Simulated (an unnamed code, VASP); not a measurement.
# Cross-check of Al35GeN36 between VASP and the unnamed code, part 2 of 2

Wanted: the spread between two codes on one cell, functional and k mesh.  The structure shown is the end of the VASP relaxation below.

VASP 6.6.1 and the unnamed code.

So far: The starting structure; VASP: relaxation, PBEsol.

## Step 3: unnamed code: single point, PBEsol

Level of this step: the unnamed code beside VASP: Kohn-Sham DFT, plane waves, PBEsol (unnamed code).

The unnamed code runs on its default PAW (the set named soft_2) files.

The same cell, functional, mesh and smearing now go to the unnamed code, which takes its cutoff from its data sets.

File input.yaml:

```yaml
crystal:
  lattice:
    - [9.33745723, 0.0, 0.0]
    - [-4.66872861, 8.08647517, 0.0]
    - [0.0, 0.0, 9.97554981]
  atoms:
    - { symbol: Ge, position: [0.22206165, 0.11114523, 0.25012004] }
    - { symbol: Al, position: [0.22243164, 0.11118175, 0.74990076] }
    - { symbol: Al, position: [0.22327498, 0.44746626, 0.25027902] }
    - { symbol: Al, position: [0.22248892, 0.44507728, 0.7494797] }
    - { symbol: Al, position: [0.22345574, 0.77610913, 0.25019128] }
    - { symbol: Al, position: [0.2226633, 0.77747769, 0.74945001] }
    - { symbol: Al, position: [0.5568029, 0.10945078, 0.25020688] }
    - { symbol: Al, position: [0.55598958, 0.11072057, 0.74943689] }
    - { symbol: Al, position: [0.55680074, 0.44771947, 0.25023403] }
    - { symbol: Al, position: [0.55596398, 0.44529752, 0.74949084] }
    - { symbol: Al, position: [0.55496721, 0.77762018, 0.24949904] }
    - { symbol: Al, position: [0.55539937, 0.77763072, 0.74961008] }
    - { symbol: Al, position: [0.88530033, 0.10923591, 0.25028831] }
    - { symbol: Al, position: [0.88818164, 0.11054485, 0.74956393] }
    - { symbol: Al, position: [0.8884576, 0.44438269, 0.24997752] }
    - { symbol: Al, position: [0.88880215, 0.44438953, 0.74941115] }
    - { symbol: Al, position: [0.88541581, 0.77631581, 0.25023307] }
    - { symbol: Al, position: [0.88831048, 0.77755575, 0.74940933] }
    - { symbol: Al, position: [0.10935324, 0.22397705, 0.50133799] }
    - { symbol: Al, position: [0.11074391, 0.22244853, 0.99574784] }
    - { symbol: Al, position: [0.11065273, 0.55546153, 0.50007812] }
    - { symbol: Al, position: [0.11052614, 0.55538379, 0.99853308] }
    - { symbol: Al, position: [0.10937996, 0.88550469, 0.50129324] }
    - { symbol: Al, position: [0.11077963, 0.88844557, 0.99572735] }
    - { symbol: Al, position: [0.44799876, 0.22403461, 0.50137199] }
    - { symbol: Al, position: [0.44491352, 0.22247457, 0.99571837] }
    - { symbol: Al, position: [0.44448336, 0.55589706, 0.50013732] }
    - { symbol: Al, position: [0.44431369, 0.55576005, 0.9989761] }
    - { symbol: Al, position: [0.44463624, 0.8886283, 0.50001792] }
    - { symbol: Al, position: [0.44448025, 0.88870545, 0.99886795] }
    - { symbol: Al, position: [0.7779093, 0.22242063, 0.50005859] }
    - { symbol: Al, position: [0.77781335, 0.22241612, 0.99860547] }
    - { symbol: Al, position: [0.77791016, 0.55544699, 0.49995356] }
    - { symbol: Al, position: [0.77784536, 0.55535525, 0.99851912] }
    - { symbol: Al, position: [0.77718858, 0.8885253, 0.50021698] }
    - { symbol: Al, position: [0.77725576, 0.88856844, 0.99891746] }
    - { symbol: "N", position: [0.22228099, 0.11122057, 0.44038027] }
    - { symbol: "N", position: [0.22218016, 0.11113911, 0.94082775] }
    - { symbol: "N", position: [0.22202023, 0.44430225, 0.44019385] }
    - { symbol: "N", position: [0.22198809, 0.44450695, 0.94052697] }
    - { symbol: "N", position: [0.22216911, 0.77797221, 0.44010209] }
    - { symbol: "N", position: [0.22212114, 0.77773554, 0.94050754] }
    - { symbol: "N", position: [0.55533767, 0.11108952, 0.44014409] }
    - { symbol: "N", position: [0.55552471, 0.11106085, 0.94050394] }
    - { symbol: "N", position: [0.55529285, 0.44432299, 0.44015498] }
    - { symbol: "N", position: [0.55548877, 0.44454295, 0.94056813] }
    - { symbol: "N", position: [0.55544099, 0.77765158, 0.44007346] }
    - { symbol: "N", position: [0.55535313, 0.77762032, 0.94046028] }
    - { symbol: "N", position: [0.88898194, 0.11092381, 0.44018362] }
    - { symbol: "N", position: [0.88871474, 0.11093468, 0.9406238] }
    - { symbol: "N", position: [0.88876623, 0.44434437, 0.4403758] }
    - { symbol: "N", position: [0.88866303, 0.44428494, 0.94017655] }
    - { symbol: "N", position: [0.88904336, 0.77804696, 0.440127] }
    - { symbol: "N", position: [0.88877375, 0.77773156, 0.9404949] }
    - { symbol: "N", position: [0.11105768, 0.22169729, 0.18990049] }
    - { symbol: "N", position: [0.11133803, 0.22190678, 0.69082917] }
    - { symbol: "N", position: [0.11019443, 0.55521077, 0.18984092] }
    - { symbol: "N", position: [0.11104983, 0.5555424, 0.69043613] }
    - { symbol: "N", position: [0.11119478, 0.88967466, 0.18984921] }
    - { symbol: "N", position: [0.11150278, 0.88943103, 0.69070613] }
    - { symbol: "N", position: [0.44344941, 0.22191281, 0.18981727] }
    - { symbol: "N", position: [0.44421614, 0.2221416, 0.69080685] }
    - { symbol: "N", position: [0.44374192, 0.55521466, 0.19017554] }
    - { symbol: "N", position: [0.44431126, 0.55549604, 0.69050155] }
    - { symbol: "N", position: [0.44396914, 0.88895308, 0.19009114] }
    - { symbol: "N", position: [0.44448402, 0.88883896, 0.69041655] }
    - { symbol: "N", position: [0.77769899, 0.22252887, 0.18995466] }
    - { symbol: "N", position: [0.77792697, 0.22214333, 0.69041311] }
    - { symbol: "N", position: [0.77764797, 0.55543201, 0.18989862] }
    - { symbol: "N", position: [0.77785519, 0.55566209, 0.69033892] }
    - { symbol: "N", position: [0.7773834, 0.88878733, 0.19010416] }
    - { symbol: "N", position: [0.77758731, 0.88872318, 0.69056615] }
total_charge: 1
hamiltonian:
  xc: pbesol
  pseudopotentials: { kind: paw }
kpoints:
  mp_grid: { grid: [2, 2, 1] }
scf:
  occupations: { method: gaussian, width: 0.05 }
  n_extra_bands: 22
output:
  forces: true
  eigenvalues: true
```

On the command line:

```console
$ dft run input.yaml --threads 16 --pin off --max-ram 36864MiB --backend cpu --events-out ev --progress --plain --runs-dir out
```

Numbers of over 12 decimals in the logs are rounded to 6 here.

What it wrote:

```text
scf.n_extra_bands = 22 over 149 filled bands (N_el = 298.0): the run solves 171 bands
Engine: dft, aarch64-unknown-linux-gnu
Pseudopotentials: kind: paw
Pseudopotential: Ge, paw, valence charge 14, recommended cutoff 420 eV (normal), Ge.paw
Pseudopotential: Al, paw, valence charge 3, recommended cutoff 420 eV (normal), Al.paw
Pseudopotential: N, paw, valence charge 5, recommended cutoff 420 eV (normal), N.paw
Functional definition: PBEsol
  exchange = pbesol_x
  correlation = pbesol_c
Crystal: 72 atoms, lattice volume = 753.225 Å³
Basis set: ecut = 420 eV, 14757 PW (Γ), exchange–correlation on 128×128×144 points (8 copies of the dense FFT grid, shifted against one another)
Bands: 171, of which v1, the nominal top of the filled ones, is band 149 counted from 1 (148 counted from 0)
Symmetry: 1 space group operations
Space group: P1 (ITA 1), of the structure as read, at distance tolerance 9.1e-5 Å
k-points: 4
Non-local potential: Ge, projectors of the file, l = 0: 2, l = 1: 2, l = 2: 3, l = 3: 1
Non-local potential: Al, projectors of the file, l = 0: 2, l = 1: 2, l = 2: 1
Non-local potential: N, projectors of the file, l = 0: 2, l = 1: 2, l = 2: 1
PAW form: soft (Blöchl's): semilocal exchange-correlation on the pseudo side does not see the compensation charge
PAW frozen core: Ge, regenerated for the run's functional, and the local potential with it (the file was generated under x = pbe(κ = 0.804, μ = 0.219515), c = pbe(β = 0.066725))
PAW frozen core: Al, regenerated for the run's functional, and the local potential with it (the file was generated under x = pbe(κ = 0.804, μ = 0.219515), c = pbe(β = 0.066725))
PAW frozen core: N, regenerated for the run's functional, and the local potential with it (the file was generated under x = pbe(κ = 0.804, μ = 0.219515), c = pbe(β = 0.066725))
PAW one-centre angular grid: Ge, 590 points (default); XC on 64 Gauss nodes
PAW one-centre angular grid: Al, 110 points (default); XC on 64 Gauss nodes
PAW one-centre angular grid: N, 110 points (default); XC on 64 Gauss nodes
Initial density: superposition of atomic densities (neutral atoms scaled as one to the charged cell's electrons: chi_scale 0, normalization atom), corrected by the library's trained network
Initial wavefunctions: pseudopotential atomic-orbital guess
Functional: x = pbesol(κ = 0.804, μ = 0.123457), c = pbesol(β = 0.046)
SCF iter   1: F=—  HF=-36350.238202 eV  |F-HF|=—  |Δ(HF+E_count)|=         —  Δρ=6.73e-3  dr2=4.13e-1  ethr=1.77e-3  ⟨swp⟩=6.8  Hψ=3211  notcnv=0
preconditioner: auto → Resta (q_TF=auto, 2.338 Å⁻¹)  ε∞=5.3  [insulator: Δε(μ)=3.786 eV  Ē_g=11.037 eV  σ=0.050 eV  W_gap=1.00  n_scr=162 (ndim 8)  ℏωp=23.0 eV  f_vac=0.000  D(μ)=0.00/eV (n_scr^D=0)  ε∞_Penn≈5.3]
SCF iter   2: F=—  HF=-36350.120716 eV  |F-HF|=—  |Δ(HF+E_count)|=   1.17e-1  Δρ=1.45e-3  dr2=2.28e-2  ethr=1.39e-4  ⟨swp⟩=2.0  Hψ=1408  notcnv=0  defer=72
SCF iter   3: F=—  HF=-36350.114342 eV  |F-HF|=—  |Δ(HF+E_count)|=   6.37e-3  Δρ=7.60e-4  dr2=5.11e-3  ethr=7.64e-6  ⟨swp⟩=2.0  Hψ=1016  notcnv=0  defer=72
SCF iter   4: F=—  HF=-36350.113131 eV  |F-HF|=—  |Δ(HF+E_count)|=   1.21e-3  Δρ=1.57e-4  dr2=1.91e-4  ethr=1.71e-6  ⟨swp⟩=2.0  Hψ=1205  notcnv=0  defer=72
SCF iter   5: F=—  HF=-36350.113065 eV  |F-HF|=—  |Δ(HF+E_count)|=   6.55e-5  Δρ=6.96e-5  dr2=3.54e-5  ethr=6.41e-8  ⟨swp⟩=2.0  Hψ=1208  notcnv=0  defer=72
SCF iter   6: F=—  HF=-36350.111037 eV  |F-HF|=—  |Δ(HF+E_count)|=   2.03e-3  Δρ=1.80e-5  dr2=3.91e-6  ethr=1.19e-8  ⟨swp⟩=2.0  Hψ=1262  notcnv=0  defer=72
SCF iter   7: F=—  HF=-36350.111036 eV  |F-HF|=—  |Δ(HF+E_count)|=   6.03e-7  Δρ=8.23e-6  dr2=4.59e-7  ethr=1.31e-9  ⟨swp⟩=2.0  Hψ=1226  notcnv=0  defer=72
SCF iter   8: F=-36350.111036 eV  HF=-36350.111036 eV  |F-HF|=6.45e-9  |Δ(HF+E_count)|=   8.33e-8  Δρ=1.57e-6  dr2=2.07e-8  ethr=3.36e-11  ⟨swp⟩=10.8  Hψ=2965  notcnv=0
SCF 1 converged in 8 iterations: F = -36350.111036 eV  dr2 = 2.07e-8
  greatest PAW one-centre occupation: 0.999 electrons in one spin orbital (limit 2), on the Ge atom at site 0 (counted from 0), in its partial waves of l = 2
SCF converged after 8 iterations
Free energy (F): -36350.111036 eV
Harris-Foulkes:  -36350.111036 eV  (|F-HF|=6.45e-9)
Internal energy: -36350.111036 eV  (E = F + TS)
E sigma→0 (E₀):  -36350.111036 eV
Fermi energy:    9.095296 eV
--- Per-component energies (eV) ---
  E_band       = 369.446492
  E_kinetic    = 5785.809269
  E_local      = -11228.436167  (includes V_loc(G=0)·N_el)
  E_nonlocal   = 2415.181207
  E_hartree    = 4220.321898
  E_xc         = -3649.229189
  E_vxc        = -3890.028517  (∫ρ·V_xc dr)
  E_paw        = -22325.667338  (= ΣΔE_a)
  E_vpaw       = -1153.720189  (= ΣTr[D̂ρ^β])
  E_aug_tail   = 0.003581  (compensation charges beyond the density's cutoff)
  E_ewald      = -11570.693657
  E_core_change = 2.599360  (= ΣΔE_core)
  E_smearing   = -0.000000  (= −TS)
  E_closure    = 0.000000  (closes the sum)
  E_deformation_potential = 17.240981  (in the stress; not in F)
  Σ components = -36350.111036   (vs F -36350.111036, Δ=0.00e0)
--- Forces (eV/Å), atoms counted from 1 ---
  atom   1  Ge    -0.01160879     0.00087820    -0.00360353
  atom   2  Al    -0.01148635     0.00053067     0.00146463
  atom   3  Al     0.01483525     0.01396120     0.00410902
  atom   4  Al     0.00592575    -0.01481712     0.00049197
  atom   5  Al     0.01565076     0.00277171     0.00398922
  atom   6  Al    -0.01182478     0.01060047    -0.00179599
  atom   7  Al     0.01277897    -0.01049114     0.00902329
  atom   8  Al    -0.01849046    -0.00288686    -0.00182101
  atom   9  Al    -0.00813925     0.00840778     0.00416801
  atom  10  Al    -0.01166323    -0.01780562    -0.00060521
  atom  11  Al     0.02166620     0.00288979    -0.00353163
  atom  12  Al     0.00151429     0.00394599    -0.00466788
  atom  13  Al    -0.00767380    -0.00608946     0.00256336
  atom  14  Al     0.01290555     0.00798977    -0.00455961
  atom  15  Al     0.00549592    -0.00316046    -0.00138273
  atom  16  Al     0.00438724     0.00042802    -0.00625472
  atom  17  Al    -0.01452639    -0.00578848     0.00217504
  atom  18  Al     0.00564091     0.00828316     0.00574396
  atom  19  Al    -0.02144361     0.00116252     0.00214949
  atom  20  Al     0.00851133    -0.00594069    -0.00045788
  atom  21  Al     0.00403507    -0.00573071    -0.01200632
  atom  22  Al     0.00525812    -0.00363698     0.00791292
  atom  23  Al     0.00185571    -0.01593918    -0.00595566
  atom  24  Al    -0.00019286     0.00806676    -0.00322067
[...]
atom  65  N      0.00086915    -0.00178603     0.00716087
  atom  66  N     -0.00329047     0.00396785     0.00622323
  atom  67  N     -0.00348687     0.00132850    -0.00254673
  atom  68  N     -0.01470502    -0.00555946    -0.00050186
  atom  69  N      0.01014127    -0.00618636     0.00155104
  atom  70  N     -0.00893156    -0.00272227     0.00158388
  atom  71  N      0.01272963     0.00059641     0.00872490
  atom  72  N      0.00705430     0.00243766    -0.00220462
  max |Σ_I F_I| component: 8.44e-5 eV/Å
--- Band table (eV) ---
  k-point 0: bands = [... 145 lower, 6.6470, 6.9622, 6.9626, 7.1545, 11.0361, 12.0314, 12.0322, 12.0459, ... 18 higher]
  k-point 1: bands = [... 145 lower, 6.8475, 6.8981, 6.9511, 7.0110, 11.8565, 12.2208, 12.3931, 12.5379, ... 18 higher]
  k-point 2: bands = [... 145 lower, 6.8474, 6.8979, 6.9508, 7.0109, 11.8556, 12.2208, 12.3929, 12.5377, ... 18 higher]
  k-point 3: bands = [... 145 lower, 6.8474, 6.8984, 6.9508, 7.0115, 11.8567, 12.2212, 12.3940, 12.5385, ... 18 higher]
```

Elapsed: 7.2 s, on 16 threads of Arm Neoverse V1, shared host; peak memory 3.1 GiB; 70 s of CPU time.

## Step 4: Comparison

Known differences besides the PAW data sets themselves: the data sets hold 298 valence electrons in the unnamed code (default PAW (the set named soft_2) files) and 288 in VASP; the cutoff is 420 eV in the unnamed code and 400 eV in VASP (PREC = Normal, projectors in real space); the unnamed code makes its cores anew for this functional, VASP keeps those of its PBE data sets; VASP leaves aspherical gradient terms in its spheres out (LASPH is not set), the unnamed code keeps them. Total energies have different zeros and are not compared.

Both answers:

```
              quantity  unnamed  VASP  difference
gap on the k mesh (eV)   3.882  3.888      -0.007
```

At this near-relaxed geometry the largest component of a force difference is 292 meV/Å.

## Step 5: What moves the difference

The difference is large enough to ask for its cause, so further runs change the set-up of one program at a time, as the table lists.

```
                                                           run  r.m.s. force difference (meV/Å)
                                                      as above                               41
cores kept as stored, as VASP does, whose cores stay as stored                               42
                     unnamed's larger PAW set (cutoff 1050 eV)                               41
                   norm-conserving potentials (cutoff 1143 eV)                               41
```

Wall times of the further runs, in the table's order: the unnamed code 6.5 s, the unnamed code 58 s and the unnamed code 26 s, on 16 threads of Arm Neoverse V1, shared host.

## Step 6: Summary of results

| Property | Result |
| --- | --- |
| r.m.s. force difference (single point, PBEsol) | 41 meV/Å |

What this shows: The r.m.s. force difference is 41 meV/Å (single point, PBEsol), beyond the 12 meV/Å picked in this series as the mark of a large difference. For single point, PBEsol: no further run halves the r.m.s. force difference; only the unnamed code's side was varied, and the unnamed code's runs with other potentials lie closer to each other than to VASP, which for this quantity points to VASP's side; this was not tested here. Differences of this kind measure data sets and numerical settings, not the functional's error against experiment.

[Lines on the potential files, build, host, timing and source positions are cut from VASP's logs without a mark.]

[Logs are printed without paths, hosts, clocks, repeated set-up lines and the standing remarks that a program may print on its own settings, such as how far it seeks lower states.]

[Hosts, paths, dates, database ids (printed as entryN), source tags and the programs' standing remarks are cut or masked in the printed files.]
